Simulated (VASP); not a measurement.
A run of VASP 6.6.1:

File INCAR:

```
PREC = Accurate ; ENCUT = 520
EDIFF = 1E-7 ; ISMEAR = 0
SIGMA = 0.1 ; LREAL = False
LASPH = True ; NELM = 80
ALGO = Fast ; ISIF = 2
LWAVE = False ; LCHARG = False
GGA = PE ; NBANDS = 18
```

File KPOINTS:

```
Automatic mesh
0
Gamma
  6 6 6
```

File POSCAR:

```
CaZn
1.0
    1.6483724370      0.9516882702      4.5928919199
   -1.6483724370      0.9516882702      4.5928919199
    0.0000000000     -1.9033765405      4.5928919199
Ca Zn
1 1
Direct
    0.0000000000      0.0000000000      0.0000000000
    0.5000000000      0.5000000000      0.5000000000
```

Potentials or basis: VASP PAW PBE potentials, release 64 (Ca_sv, Zn).

Run with:

```sh
$ cat potpaw_PBE.64/Ca_sv/POTCAR potpaw_PBE.64/Zn/POTCAR > POTCAR
$ mpirun -np 1 vasp_std > vasp.out
```

Hardware: 1 thread of Intel(R) Xeon(R) Platinum 8259CL CPU @ 2.50GHz (Skylake/Cascade Lake), on a shared host.

Task: Estimate the wall time of this run.

Result: It took 83 s on 1 thread of Intel(R) Xeon(R) Platinum 8259CL CPU @ 2.50GHz (Skylake/Cascade Lake), with other jobs on the host, peak memory 0.25 GiB. Counts: scf iterations 20, k points 32.
